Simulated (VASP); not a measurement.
# A VASP study of FeP (r2SCAN): structure first, properties next

Aim: relax FeP, then compute properties on the relaxed cell. The steps: full relaxation (r2SCAN), second relaxation, single point with fields (r2SCAN), band structure (r2SCAN), total and projected DOS (r2SCAN), field gradients at the nuclei (r2SCAN), volume scan with r2SCAN, fit for r2SCAN and total energy, forces and stress (r2SCAN), changed input. The start is a cell from a database of measured crystal structures.

Program: VASP 6.6.1. Level of theory: r2SCAN, spin-polarised from a ferromagnetic start; plane waves and PAW (Fe, P). Results are calculated unless marked as measured.

**Measured values to reproduce.**

For FeP, orthorhombic MnP-type (earlier literature study), “Frustration model and spin excitations in the helimagnet FeP” (2022, arxiv:2201.10358) quotes earlier work: moment of Fe (ordered moment per Fe in double-helix state) about 0.4 μB [literature value quoted in the introduction; moment in the double-helix state].

Report form: the programs' logs are mostly left out.

## 1. Set-up

Before any relaxation, the start is as follows. Symmetry: Pnma, No. 62, orthorhombic system. Conventional cell: a = 5.187 Å, b = 3.093 Å, c = 5.793 Å, α = 90.00°, β = 90.00°, γ = 90.00°. Fe has 6 P at 2.26 to 2.35 Å nearest. Nearest to P lie 6 Fe at 2.26 to 2.35 Å. Farther neighbours are not listed.

Coordinates:

```xyz
8
Lattice="5.1870 0.0000 0.0000 0.0000 3.0930 0.0000 0.0000 0.0000 5.7930" Properties=species:S:1:pos:R:3 pbc="T T T"
Fe    5.1611    2.3197    1.1586
Fe    0.0259    0.7732    4.6344
Fe    2.6194    0.7732    4.0551
Fe    2.5676    2.3197    1.7379
P     4.2015    2.3197    3.3020
P     0.9855    0.7732    2.4910
P     3.5790    0.7732    0.4055
P     1.6080    2.3197    5.3875
```

## 2. Full relaxation (r2SCAN)

Properties are meant for the cell that this level of theory prefers, so cell and atoms are relaxed first (ISIF = 3) until forces and stress are small; EDIFFG sets the threshold. r2SCAN adds the kinetic-energy density, costs more than a GGA and is run with LASPH.

INCAR reads:

```
SYSTEM = FeP
PREC = Accurate
ENCUT = 400
EDIFF = 1E-06
NELM = 100
ISMEAR = 0
SIGMA = 0.05
LREAL = .FALSE.
ALGO = Normal
METAGGA = R2SCAN
LASPH = .TRUE.
NBANDS = 45
ISPIN = 2
MAGMOM = 3 3 3 3 0 0 0 0
LMAXMIX = 4
LORBIT = 11
LWAVE = .FALSE.
LCHARG = .FALSE.
KPAR = 4
IBRION = 2
NSW = 60
ISIF = 3
EDIFFG = -0.01
```

POSCAR reads:

```
FeP
1.0
    5.1870000000      0.0000000000      0.0000000000
    0.0000000000      3.0930000000      0.0000000000
    0.0000000000      0.0000000000      5.7930000000
Fe P
4 4
Direct
    0.9950000000      0.7500000000      0.2000000000
    0.0050000000      0.2500000000      0.8000000000
    0.5050000000      0.2500000000      0.7000000000
    0.4950000000      0.7500000000      0.3000000000
    0.8100000000      0.7500000000      0.5700000000
    0.1900000000      0.2500000000      0.4300000000
    0.6900000000      0.2500000000      0.0700000000
    0.3100000000      0.7500000000      0.9300000000
```

KPOINTS reads:

```
Automatic mesh
0
Gamma
4 6 4
0 0 0
```

Potentials, in the order of the species: Fe and P (PBE family, release 64).

The run is started by

```sh
$ mpirun -np 4 vasp_std
```

Run time: 8.3 min. Hardware: 4 MPI ranks of Intel Xeon 6975P-C (Granite Rapids), shared host; peak memory 1.2 GiB; 30 min of CPU time.

The magnetic state follows from one typed start and may not be the lowest. Experiment finds antiferromagnetic order in this phase (below 120 K, arxiv:2003.10968), so this ferromagnetic run describes another state. The k-mesh is coarse for a metal. The PAW data sets were made with PBE, which is usual practice but a small mismatch for other functionals. The run keeps the 8 symmetry operations of its start, so it cannot find a distortion of lower symmetry.

Relaxation path:

```tsv
step	energy less that of the first step (eV)	largest force (eV/Å)	pressure (GPa)	volume (Å³)
1	0.0000	0.3475	-9.19	92.94
2	0.0969	0.2669	15.58	84.25
3	-0.1282	0.2037	0.12	89.03
4	-0.1282	0.2010	0.31	88.95
5	-0.1386	0.1228	0.29	88.95
6	-0.1423	0.0514	0.29	88.94
7	-0.1440	0.0350	-0.51	89.22
8	-0.1441	0.0337	-0.38	89.17
9	-0.1444	0.0074	0.37	88.91
10	-0.1445	0.0160	0.12	89.00
11	-0.1445	0.0174	0.10	89.01
12	-0.1447	0.0101	0.00	89.05
13	-0.1447	0.0059	-0.03	89.08
```

```tsv
conventional cell, symmetrised	before	after	change
a (Å)	5.187	5.133	-1.0 %
b (Å)	3.093	3.039	-1.7 %
c (Å)	5.793	5.710	-1.4 %
volume (Å³/atom)	11.62	11.13	-4.2 %
```

The atoms that moved most (Å, as changes of fractional coordinates times the final cell):

```tsv
atom	dx	dy	dz	length
Fe4	0.032	0.000	-0.008	0.033
Fe2	-0.032	0.000	-0.008	0.033
Fe3	-0.032	0.000	0.008	0.033
Fe1	0.032	0.000	0.008	0.033
P7	0.002	0.000	-0.015	0.015
P5	-0.002	0.000	-0.015	0.015
P8	-0.002	0.000	0.015	0.015
P6	0.002	0.000	0.015	0.015
```

The relaxed structure:

```xyz
8
Lattice="5.1333 0.0000 0.0000 0.0000 3.0390 0.0000 0.0000 0.0000 5.7100" Properties=species:S:1:pos:R:3 pbc="T T T"
Fe    5.1395    2.2792    1.1503
Fe   -0.0062    0.7597    4.5597
Fe    2.5605    0.7597    4.0053
Fe    2.5728    2.2792    1.7047
P     4.1560    2.2792    3.2400
P     0.9774    0.7597    2.4700
P     3.5440    0.7597    0.3850
P     1.5893    2.2792    5.3251
```

Numbers from this step:

```yaml
electrons: 52
bands: 45
irreducible_k_points: 36
symmetry_operations: 8
free_energy_toten: -96.6923 eV
energy_at_zero_smearing: -96.6917 eV
fermi_energy: 9.772 eV
pressure: -0.02540 GPa
moment_of_the_cell_from_the_last_line_of_the_log: 1.941 μB
metallic: yes
scf_cycles_over_all_ionic_steps: 102
```

Spin moment in the PAW sphere by atom:

```tsv
atom	spin moment in the PAW sphere (μB)
Fe1	0.545
Fe2	0.545
Fe3	0.545
Fe4	0.545
P5	-0.023
P6	-0.023
P7	-0.023
P8	-0.023
```

It ends with a largest force of 0.006 eV/Å and a pressure of -0.03 GPa. The volume lies -4.2 % from that of the database's start, which holds the thermal and zero-point expansion of its experiment.

## 3. Second relaxation

A relaxation keeps the plane waves of the cell it began with, so it is repeated from the new cell, on a basis made for it.

INCAR is that of step 2.

POSCAR reads:

```
FeP
1.0
    5.1333193509      0.0000000000      0.0000000000
    0.0000000000      3.0389749313      0.0000000000
    0.0000000000      0.0000000000      5.7100372204
Fe P
4 4
Direct
    0.0011990440      0.7500000000      0.2014574604
    0.9988009560      0.2500000000      0.7985425396
    0.4988009560      0.2500000000      0.7014574604
    0.5011990440      0.7500000000      0.2985425396
    0.8096038199      0.7500000000      0.5674199186
    0.1903961801      0.2500000000      0.4325800814
    0.6903961801      0.2500000000      0.0674199186
    0.3096038199      0.7500000000      0.9325800814
```

KPOINTS is that of step 2.

The run is started by

```sh
$ mpirun -np 4 vasp_std
```

The job ended after 78 s (4 MPI ranks; peak memory 1.1 GiB).

Little changed from the start: no atom moved by 0.005 Å and no cell edge by 0.1 %.

Numbers from this step:

* free energy (TOTEN): -96.6853 eV
* energy at zero smearing: -96.6846 eV
* pressure: -0.04692 GPa
* SCF cycles over all ionic steps: 18

It ends with a largest force of 0.005 eV/Å and a pressure of -0.05 GPa. The volume moved by under 0.01 %: the run met its threshold at the first step.

## 4. Single point with fields (r2SCAN)

A single point on the relaxed cell gives a clean self-consistent state, with density, ELF and potential written out.

INCAR, as its differences from that of step 3:

```diff
@@ -17,7 +17,5 @@
 LWAVE = .FALSE.
-LCHARG = .FALSE.
-KPAR = 4
-IBRION = 2
-NSW = 60
-ISIF = 3
-EDIFFG = -0.01
+LCHARG = .TRUE.
+ISIF = 2
+LELF = .TRUE.
+LVHAR = .TRUE.
```

POSCAR is that of step 3.

KPOINTS is that of step 3.

The run is started by

```sh
$ mpirun -np 4 vasp_std
```

It took 86 s on 4 MPI ranks; peak memory 0.66 GiB.

With spin, VASP writes an ELF for each channel.

This step gave:

| Quantity | Value |
| --- | --- |
| SCF cycles | 18 |
| bands | 48 |
| pressure | -0.04779 GPa |

Valence electrons inside each PAW sphere by angular momentum. Sphere charges, by row:

```tsv
atom	s (e)	p (e)	d (e)	tot (e)
Fe1	0.455	0.703	6.602	7.76
Fe2	0.455	0.703	6.602	7.76
Fe3	0.455	0.703	6.602	7.76
Fe4	0.455	0.703	6.602	7.76
P5	1.009	1.463	0	2.473
P6	1.009	1.463	0	2.473
P7	1.009	1.463	0	2.473
P8	1.009	1.463	0	2.473
```

Spin density in the ac plane at fractional y = 0.250, with atoms of Fe and P within 0.2 Å of it.

Ten even steps from '0' (-0.02 e/Å³) to '9' (0.72 e/Å³), each cell a mean:
```
10000000000000
53000000000002
94100022000026
72000267200026
20000269410002
00000024300000
00000001000000
00000000000000
00000000000000
00000000000000
00000000000000
00000000000000
00000000000000
00000000000000
00000000000000
```
Columns run along a (5.1 Å), rows up along c (5.7 Å). Atoms in or near the plane, at fractional coordinates: Fe at (0.00, 0.80), Fe at (0.50, 0.70), P at (0.19, 0.43), P at (0.69, 0.07).

Valence density in the ac plane at fractional y = 0.250, with atoms of Fe and P within 0.2 Å of it. It is the smooth field of the valence electrons, not physical close to the nuclei.

Values in e/Å³, 15 rows by 14 columns, each cell a mean:
```
0.6 0.4 0.3 0.2 0.2 0.2 0.3 0.5 0.7 0.8 0.8 0.7 0.6 0.6
3.4 1.7 0.5 0.3 0.3 0.3 0.4 0.5 0.5 0.6 0.5 0.5 0.9 2.5
7.3 3.4 0.7 0.3 0.3 0.6 1.4 1.6 0.9 0.4 0.4 0.4 1.5 5.6
5.6 2.6 0.6 0.3 0.4 1.3 4.5 5.7 2.7 0.6 0.3 0.4 1.3 4.4
1.6 0.9 0.4 0.4 0.4 1.5 5.5 7.2 3.3 0.7 0.3 0.3 0.6 1.4
0.5 0.6 0.6 0.6 0.5 0.9 2.5 3.3 1.6 0.5 0.3 0.3 0.3 0.4
0.5 0.7 0.7 0.8 0.7 0.6 0.6 0.6 0.4 0.3 0.2 0.2 0.2 0.3
0.5 0.6 0.3 0.4 0.7 0.6 0.4 0.2 0.2 0.2 0.1 0.1 0.2 0.2
0.5 0.5 0.0 0.1 0.6 0.6 0.3 0.2 0.1 0.1 0.1 0.1 0.1 0.2
0.5 0.7 0.5 0.5 0.6 0.4 0.3 0.2 0.2 0.1 0.1 0.1 0.1 0.2
0.4 0.5 0.6 0.5 0.4 0.3 0.2 0.3 0.3 0.3 0.2 0.2 0.2 0.2
0.2 0.3 0.3 0.2 0.2 0.2 0.2 0.4 0.5 0.6 0.5 0.4 0.3 0.2
0.2 0.2 0.1 0.1 0.1 0.1 0.2 0.5 0.7 0.5 0.5 0.6 0.4 0.3
0.2 0.1 0.1 0.1 0.1 0.1 0.2 0.5 0.5 0.0 0.0 0.6 0.6 0.3
0.2 0.2 0.2 0.1 0.1 0.2 0.2 0.5 0.6 0.3 0.4 0.7 0.6 0.4
```
Columns run along a (5.1 Å), rows up along c (5.7 Å). Atoms in or near the plane, at fractional coordinates: Fe at (0.00, 0.80), Fe at (0.50, 0.70), P at (0.19, 0.43), P at (0.69, 0.07).

Electrostatic potential energy in the ac plane at fractional y = 0.250, with atoms of Fe and P within 0.2 Å of it. With pseudopotentials it is smooth inside the atoms' cores, unlike the true potential.

Ten even steps from '_' (-81 eV) to '@' (2 eV), each cell a mean:
```
%%%%@@@@@@@@@@@@##++++##%%%%
####%%@@@@@@@@@@@@@@@@@@%%##
****%%@@@@%%####%%@@@@%%##**
**##%%@@@@##****##%%@@@@##**
##%%@@@@%%##******%%@@@@%%##
@@%%%%@@@@%%######%%@@@@@@@@
@@##++++##%%%%%%%%@@@@@@@@@@
%%--____==%%@@@@@@@@@@@@@@@@
%%::____--%%@@@@@@@@@@@@@@@@
%%++::::**@@@@@@@@@@@@@@@@@@
@@%%####%%@@@@@@@@@@@@@@@@@@
@@@@@@@@@@@@@@@@%%####%%@@@@
@@@@@@@@@@@@@@%%++::::**@@@@
@@@@@@@@@@@@@@%%::____--%%@@
@@@@@@@@@@@@@@%%--____==%%@@
```
Columns run along a (5.1 Å; values clipped at the 3rd and 97th percentile), rows up along c (5.7 Å). Atoms in or near the plane, at fractional coordinates: Fe at (0.00, 0.80), Fe at (0.50, 0.70), P at (0.19, 0.43), P at (0.69, 0.07).

In this run the pressure is -0.05 GPa, small enough to go on.

## 5. Band structure (r2SCAN)

The mesh alone shows little of the dispersion and can miss band extrema, so KPOINTS_OPT adds a path through the symmetry points after the self-consistent cycle.

INCAR reads:

```
SYSTEM = FeP
PREC = Accurate
ENCUT = 400
EDIFF = 1E-06
NELM = 100
ISMEAR = 0
SIGMA = 0.05
LREAL = .FALSE.
ALGO = Normal
METAGGA = R2SCAN
LASPH = .TRUE.
NBANDS = 52
ISPIN = 2
MAGMOM = 0.545 0.545 0.545 0.545 -0.023 -0.023 -0.023 -0.023
LMAXMIX = 4
LORBIT = 11
LWAVE = .FALSE.
LCHARG = .FALSE.
KPAR = 4
```

POSCAR is that of step 4.

KPOINTS is that of step 4.

KPOINTS_OPT reads:

```
Line mode
12
Line-mode
Reciprocal
  0.00000000   0.00000000   0.00000000 GAMMA
  0.00000000  -0.50000000   0.00000000 X

  0.00000000  -0.50000000   0.00000000 X
 -0.50000000  -0.50000000   0.00000000 S

 -0.50000000  -0.50000000   0.00000000 S
 -0.50000000   0.00000000   0.00000000 Y

 -0.50000000   0.00000000   0.00000000 Y
  0.00000000   0.00000000   0.00000000 GAMMA

  0.00000000   0.00000000   0.00000000 GAMMA
  0.00000000   0.00000000  -0.50000000 Z

  0.00000000   0.00000000  -0.50000000 Z
  0.00000000  -0.50000000  -0.50000000 U

  0.00000000  -0.50000000  -0.50000000 U
 -0.50000000  -0.50000000  -0.50000000 R

 -0.50000000  -0.50000000  -0.50000000 R
 -0.50000000   0.00000000  -0.50000000 T

 -0.50000000   0.00000000  -0.50000000 T
  0.00000000   0.00000000  -0.50000000 Z

 -0.50000000   0.00000000   0.00000000 Y
 -0.50000000   0.00000000  -0.50000000 T

  0.00000000  -0.50000000  -0.50000000 U
  0.00000000  -0.50000000   0.00000000 X

 -0.50000000  -0.50000000   0.00000000 S
 -0.50000000  -0.50000000  -0.50000000 R
```

The run is started by

```sh
$ mpirun -np 4 vasp_std
```

Wall time 3.6 min (4 MPI ranks); peak memory 1.6 GiB; 13 min of CPU time.

This step gave:

```
SCF cycles : 16
bands      : 52
pressure   : -0.02926 GPa
```

Spin up. The electronic bands at the labelled points (eV, zero at the Fermi level; # counts the bands kept):

```tsv
point	#20	#21	#22	#23	#24	#25	#26	#27
Γ	-1.04	-1.01	-0.70	-0.68	0.16	1.39	1.66	3.18
0.55 of the way	-1.21	-0.95	-0.80	-0.74	0.42	0.89	1.30	1.55
X	-1.28	-1.19	-1.19	-0.95	-0.95	0.73	0.73	2.23
0.55 of the way	-1.12	-1.06	-1.06	-0.93	-0.93	0.93	0.93	1.59
S	-1.11	-0.85	-0.85	-0.85	-0.85	1.21	1.21	1.21
0.55 of the way	-1.09	-0.62	-0.62	0.11	0.11	1.31	1.31	2.26
Y	-1.00	-0.87	-0.87	0.78	0.78	1.70	1.70	2.81
0.45 of the way	-0.98	-0.77	-0.74	0.27	0.29	1.93	2.11	2.25
Γ	-1.04	-1.01	-0.70	-0.68	0.16	1.39	1.66	3.18
0.45 of the way	-1.04	-0.92	-0.75	0.08	0.27	1.24	1.84	2.72
Z	-1.46	-0.87	-0.87	0.66	0.66	1.50	1.50	2.61
0.45 of the way	-1.54	-0.91	-0.91	0.23	0.23	0.87	0.87	2.51
U	-1.11	-1.09	-1.09	-1.02	-1.02	0.73	0.73	2.01
0.45 of the way	-1.22	-1.07	-1.07	-0.94	-0.94	1.05	1.05	2.30
R	-1.33	-0.97	-0.97	-0.97	-0.97	2.14	2.14	2.14
0.55 of the way	-1.45	-0.76	-0.76	0.59	0.59	1.07	1.07	1.57
T	-1.33	-0.80	-0.80	0.91	0.91	2.23	2.23	2.81
0.45 of the way	-1.07	-1.01	-1.01	0.69	0.69	2.04	2.04	2.38
Z	-1.46	-0.87	-0.87	0.66	0.66	1.50	1.50	2.61
jump to Y	-1.00	-0.87	-0.87	0.78	0.78	1.70	1.70	2.81
0.55 of the way	-1.14	-0.90	-0.90	0.92	0.92	2.20	2.20	2.25
T	-1.33	-0.80	-0.80	0.91	0.91	2.23	2.23	2.81
jump to U	-1.11	-1.09	-1.09	-1.02	-1.02	0.73	0.73	2.01
0.45 of the way	-1.18	-1.07	-1.07	-1.03	-1.03	0.69	0.69	2.13
X	-1.28	-1.19	-1.19	-0.95	-0.95	0.73	0.73	2.23
jump to S	-1.11	-0.85	-0.85	-0.85	-0.85	1.21	1.21	1.21
```

Of the projections kept (Fe, P), the largest for each band there; the rest of the weight can lie on other orbitals:

```tsv
point	#20	#21	#22	#23	#24	#25	#26	#27
Γ	Fe 1.00	Fe 0.62	Fe 0.98	Fe 0.97	Fe 0.95	Fe 0.88	Fe 0.82	P 0.77
X	Fe 0.97	Fe 0.99	Fe 0.99	Fe 0.99	Fe 0.99	Fe 0.95	Fe 0.95	Fe 0.73
S	Fe 0.99	Fe 0.97	Fe 0.97	Fe 0.97	Fe 0.97	Fe 0.86	Fe 0.86	Fe 0.86
Y	Fe 0.99	Fe 1.00	Fe 1.00	Fe 0.75	Fe 0.75	Fe 0.64	Fe 0.64	Fe 0.54
Γ	Fe 1.00	Fe 0.62	Fe 0.98	Fe 0.97	Fe 0.95	Fe 0.88	Fe 0.82	P 0.77
Z	Fe 0.96	Fe 1.00	Fe 1.00	Fe 0.94	Fe 0.94	Fe 0.67	Fe 0.67	Fe 0.61
```

Spin down. The electronic bands at the labelled points (eV, zero at the Fermi level; # counts the bands kept):

```tsv
point	#19	#20	#21	#22	#23	#24	#25	#26
Γ	-0.92	-0.80	-0.74	-0.41	-0.09	0.95	2.17	2.22
0.55 of the way	-0.85	-0.48	0.13	0.20	0.34	1.13	1.59	1.95
X	-0.78	-0.78	0.64	0.64	0.87	0.87	1.27	1.27
0.55 of the way	-0.51	-0.51	0.68	0.68	0.81	0.81	1.38	1.38
S	-0.46	-0.46	0.74	0.74	0.74	0.74	1.57	1.57
0.55 of the way	-0.48	-0.48	-0.02	-0.02	0.96	0.96	1.74	1.74
Y	-0.58	-0.58	-0.36	-0.36	1.24	1.24	1.83	1.83
0.45 of the way	-0.75	-0.68	-0.49	-0.11	0.41	0.98	2.15	2.50
Γ	-0.92	-0.80	-0.74	-0.41	-0.09	0.95	2.17	2.22
0.45 of the way	-1.09	-0.76	-0.48	-0.28	0.28	1.08	2.03	2.30
Z	-0.72	-0.72	-0.60	-0.60	1.50	1.50	1.68	1.68
0.45 of the way	-0.70	-0.70	-0.22	-0.22	1.11	1.11	1.57	1.57
U	-0.69	-0.69	0.72	0.72	0.74	0.74	1.28	1.28
0.45 of the way	-0.66	-0.66	0.74	0.74	0.77	0.77	1.49	1.49
R	-0.73	-0.73	0.78	0.78	0.78	0.78	2.36	2.36
0.55 of the way	-0.52	-0.52	-0.14	-0.14	1.35	1.35	1.65	1.65
T	-1.06	-1.06	-0.22	-0.22	1.41	1.41	2.66	2.66
0.45 of the way	-0.79	-0.79	-0.41	-0.41	1.40	1.40	2.20	2.20
Z	-0.72	-0.72	-0.60	-0.60	1.50	1.50	1.68	1.68
jump to Y	-0.58	-0.58	-0.36	-0.36	1.24	1.24	1.83	1.83
0.55 of the way	-0.86	-0.86	-0.30	-0.30	1.38	1.38	2.35	2.35
T	-1.06	-1.06	-0.22	-0.22	1.41	1.41	2.66	2.66
jump to U	-0.69	-0.69	0.72	0.72	0.74	0.74	1.28	1.28
0.45 of the way	-0.72	-0.72	0.67	0.67	0.80	0.80	1.24	1.24
X	-0.78	-0.78	0.64	0.64	0.87	0.87	1.27	1.27
jump to S	-0.46	-0.46	0.74	0.74	0.74	0.74	1.57	1.57
```

Of the projections kept (Fe, P), the largest for each band there; the rest of the weight can lie on other orbitals:

```tsv
point	#19	#20	#21	#22	#23	#24	#25	#26
Γ	Fe 0.64	Fe 0.93	Fe 1.00	Fe 0.99	Fe 0.97	Fe 0.95	Fe 0.81	Fe 0.88
X	Fe 0.98	Fe 0.98	Fe 0.98	Fe 0.98	Fe 0.99	Fe 0.99	Fe 0.96	Fe 0.96
S	Fe 0.98	Fe 0.98	Fe 0.99	Fe 0.99	Fe 0.99	Fe 0.99	Fe 0.87	Fe 0.87
Y	Fe 1.00	Fe 1.00	Fe 0.99	Fe 0.99	Fe 0.77	Fe 0.77	Fe 0.65	Fe 0.65
Γ	Fe 0.64	Fe 0.93	Fe 1.00	Fe 0.99	Fe 0.97	Fe 0.95	Fe 0.81	Fe 0.88
Z	Fe 0.98	Fe 0.98	Fe 1.00	Fe 1.00	Fe 0.96	Fe 0.96	Fe 0.69	Fe 0.69
```

There is no gap at this level.

Spin up: of the bands kept, 2 cross the Fermi level on this path. Spin down: of the bands kept, 3 cross the Fermi level on this path.

## 6. Total and projected DOS (r2SCAN)

A density of states needs more k-points than a total energy; ISMEAR = -5 takes tetrahedra, and LORBIT projects the states on the PAW spheres. The mesh is finer than in the run before.

INCAR, as its differences from that of step 5:

```diff
@@ -5,3 +5,3 @@
 NELM = 100
-ISMEAR = 0
+ISMEAR = -5
 SIGMA = 0.05
@@ -19 +19,2 @@
 KPAR = 4
+NEDOS = 2001
```

POSCAR is that of step 5.

KPOINTS reads:

```
Automatic mesh
0
Gamma
6 9 5
0 0 0
```

The run is started by

```sh
$ mpirun -np 4 vasp_std
```

Elapsed: 2.1 min, on 4 MPI ranks; peak memory 1.5 GiB.

With tetrahedra the forces and stress of a metal are not exact derivatives of the energy.

Numbers from this step:

```yaml
irreducible_k_points: 60
free_energy_toten: -96.6813 eV
fermi_energy: 9.774 eV
pressure: -0.1029 GPa
moment_of_the_cell_from_the_last_line_of_the_log: 1.959 μB
dos_at_the_fermi_level: 2.123 states/eV/cell
```

The density of states has structure finer than the step of the table below, so its rows give means over 0.5 eV, whole bins alone (the curve runs from -12.0 to 2.88 eV). Peaks (eV: height): total up -3.76: 6.27, -2.38: 5.90, -1.16: 7.77, -0.87: 7.36; total down -3.83: 5.11, -1.74: 4.71, -1.01: 5.39, -0.65: 6.60; Fe d up -2.67: 4.20, -2.38: 4.79, -1.16: 6.93, -0.87: 6.49; Fe d down -1.74: 3.84, -1.01: 4.65, -0.65: 5.89, 0.65: 3.45; P p up -7.58: 0.553, -4.62: 0.779, -4.33: 0.949, -3.76: 1.02.

States under -12.0 eV and over 2.9 eV are left out. Density of states against energy, zero at the Fermi level; means over each step; 7 of 12 lines; values in states/eV/cell:

```tsv
energy (eV)	total up	total down	Fe d up	Fe d down	P p up	P p down	Fe p up
-11.5	2.09	2.16	0.194	0.196	0.0405	0.0405	0.164
-11.0	1.15	0.963	0.142	0.116	0.0150	0.0124	0.0844
-10.5	0	0	0	0	0	0	0
-10.0	0	0	0	0	0	0	0
-9.5	0	0	0	0	0	0	0
-9.0	0	0	0	0	0	0	0
-8.5	0.0868	0.0906	0.0112	0.0104	0.0212	0.0226	0.00359
-8.0	1.07	1.03	0.160	0.137	0.270	0.266	0.0653
-7.5	1.78	1.74	0.291	0.251	0.454	0.457	0.124
-7.0	1.63	1.58	0.325	0.272	0.409	0.412	0.112
-6.5	1.41	1.31	0.344	0.279	0.352	0.343	0.0944
-6.0	1.32	1.34	0.358	0.306	0.320	0.347	0.0929
-5.5	1.86	1.63	0.581	0.432	0.456	0.430	0.151
-5.0	2.06	1.82	0.764	0.555	0.481	0.470	0.163
-4.5	3.51	2.56	1.66	0.990	0.743	0.630	0.233
-4.0	4.16	3.83	2.15	1.68	0.750	0.888	0.320
-3.5	4.09	3.63	2.32	1.68	0.564	0.689	0.344
-3.0	2.40	2.79	1.71	1.67	0.168	0.323	0.106
-2.5	4.52	2.47	3.61	1.80	0.157	0.128	0.110
-2.0	3.27	3.72	2.73	2.95	0.0973	0.0981	0.0569
-1.5	4.34	3.14	3.80	2.59	0.0821	0.0771	0.0627
-1.0	6.45	4.15	5.72	3.60	0.143	0.0613	0.120
-0.5	1.45	4.11	1.18	3.66	0.0663	0.0550	0.0575
0.0	0.857	1.61	0.631	1.41	0.0687	0.0479	0.0428
0.5	1.65	2.15	1.27	1.89	0.130	0.0689	0.0517
1.0	2.10	2.58	1.49	2.12	0.213	0.152	0.0846
1.5	1.72	2.69	1.06	2.04	0.234	0.223	0.0806
2.0	2.47	2.35	1.42	1.51	0.356	0.302	0.0968
2.5	1.49	2.44	0.716	1.43	0.296	0.349	0.0653
```

The finer mesh and the other smearing move the Fermi level by +0.00 eV from the 4×6×4 run, a small shift, which tests the Fermi level alone. Of the states within 0.3 eV of the Fermi level, the largest shares in the PAW spheres are Fe d 83 %. The rest lies in smaller channels or between the spheres.

## 7. Field gradients at the nuclei (r2SCAN)

Field gradients probe how far the charge around each nucleus departs from cubic symmetry; LASPH keeps the non-spherical terms inside the spheres.

INCAR, as its differences from that of step 6:

```diff
@@ -3,5 +3,5 @@
 ENCUT = 400
-EDIFF = 1E-06
+EDIFF = 1E-07
 NELM = 100
-ISMEAR = -5
+ISMEAR = 0
 SIGMA = 0.05
@@ -11,3 +11,3 @@
 LASPH = .TRUE.
-NBANDS = 52
+NBANDS = 40
 ISPIN = 2
@@ -19,2 +19,2 @@
 KPAR = 4
-NEDOS = 2001
+LEFG = .TRUE.
```

POSCAR is that of step 6.

KPOINTS reads:

```
Automatic mesh
0
Gamma
4 6 4
0 0 0
```

The run is started by

```sh
$ mpirun -np 4 vasp_std
```

It took 75 s on 4 MPI ranks; peak memory 1.1 GiB.

This step gave:

```yaml
scf_cycles: 19
bands: 40
irreducible_k_points: 36
free_energy_toten: -96.6853 eV
fermi_energy: 9.772 eV
pressure: -0.04337 GPa
moment_of_the_cell_from_the_last_line_of_the_log: 1.941 μB
```

Electric field gradients, by row:

```tsv
atom	Vxx (V/Å²)	Vyy (V/Å²)	Vzz (V/Å²)	asymmetry
Fe1	-45.03	-3.822	48.85	0.844
Fe2	-45.03	-3.822	48.85	0.844
Fe3	-45.03	-3.822	48.85	0.844
Fe4	-45.03	-3.822	48.85	0.844
P5	35.51	20.21	-55.72	0.275
P6	35.51	20.21	-55.72	0.275
P7	35.51	20.21	-55.72	0.275
P8	35.51	20.21	-55.72	0.275
```

The largest gradient, -55.72 V/Å², sits on P5 and like sites; the stable nuclei of P have no quadrupole moment in their ground state, so NMR and NQR don't see it.

[end of part 1 of 2]

[Lines on the potential files, build, host, timing and source positions are cut from VASP's logs without a mark.]

[Logs are printed without paths, hosts, clocks, repeated set-up lines and the standing remarks that a program may print on its own settings, such as how far it seeks lower states.]

[Hosts, paths, dates, database ids (printed as entryN), source tags and the programs' standing remarks are cut or masked in the printed files.]

[A measured line is paired with the nearest computed mode of its activity, which favours agreement.]

[In band tables of VASP the shares of atoms and orbitals are scaled to a sum of 1 inside the atoms' spheres.]
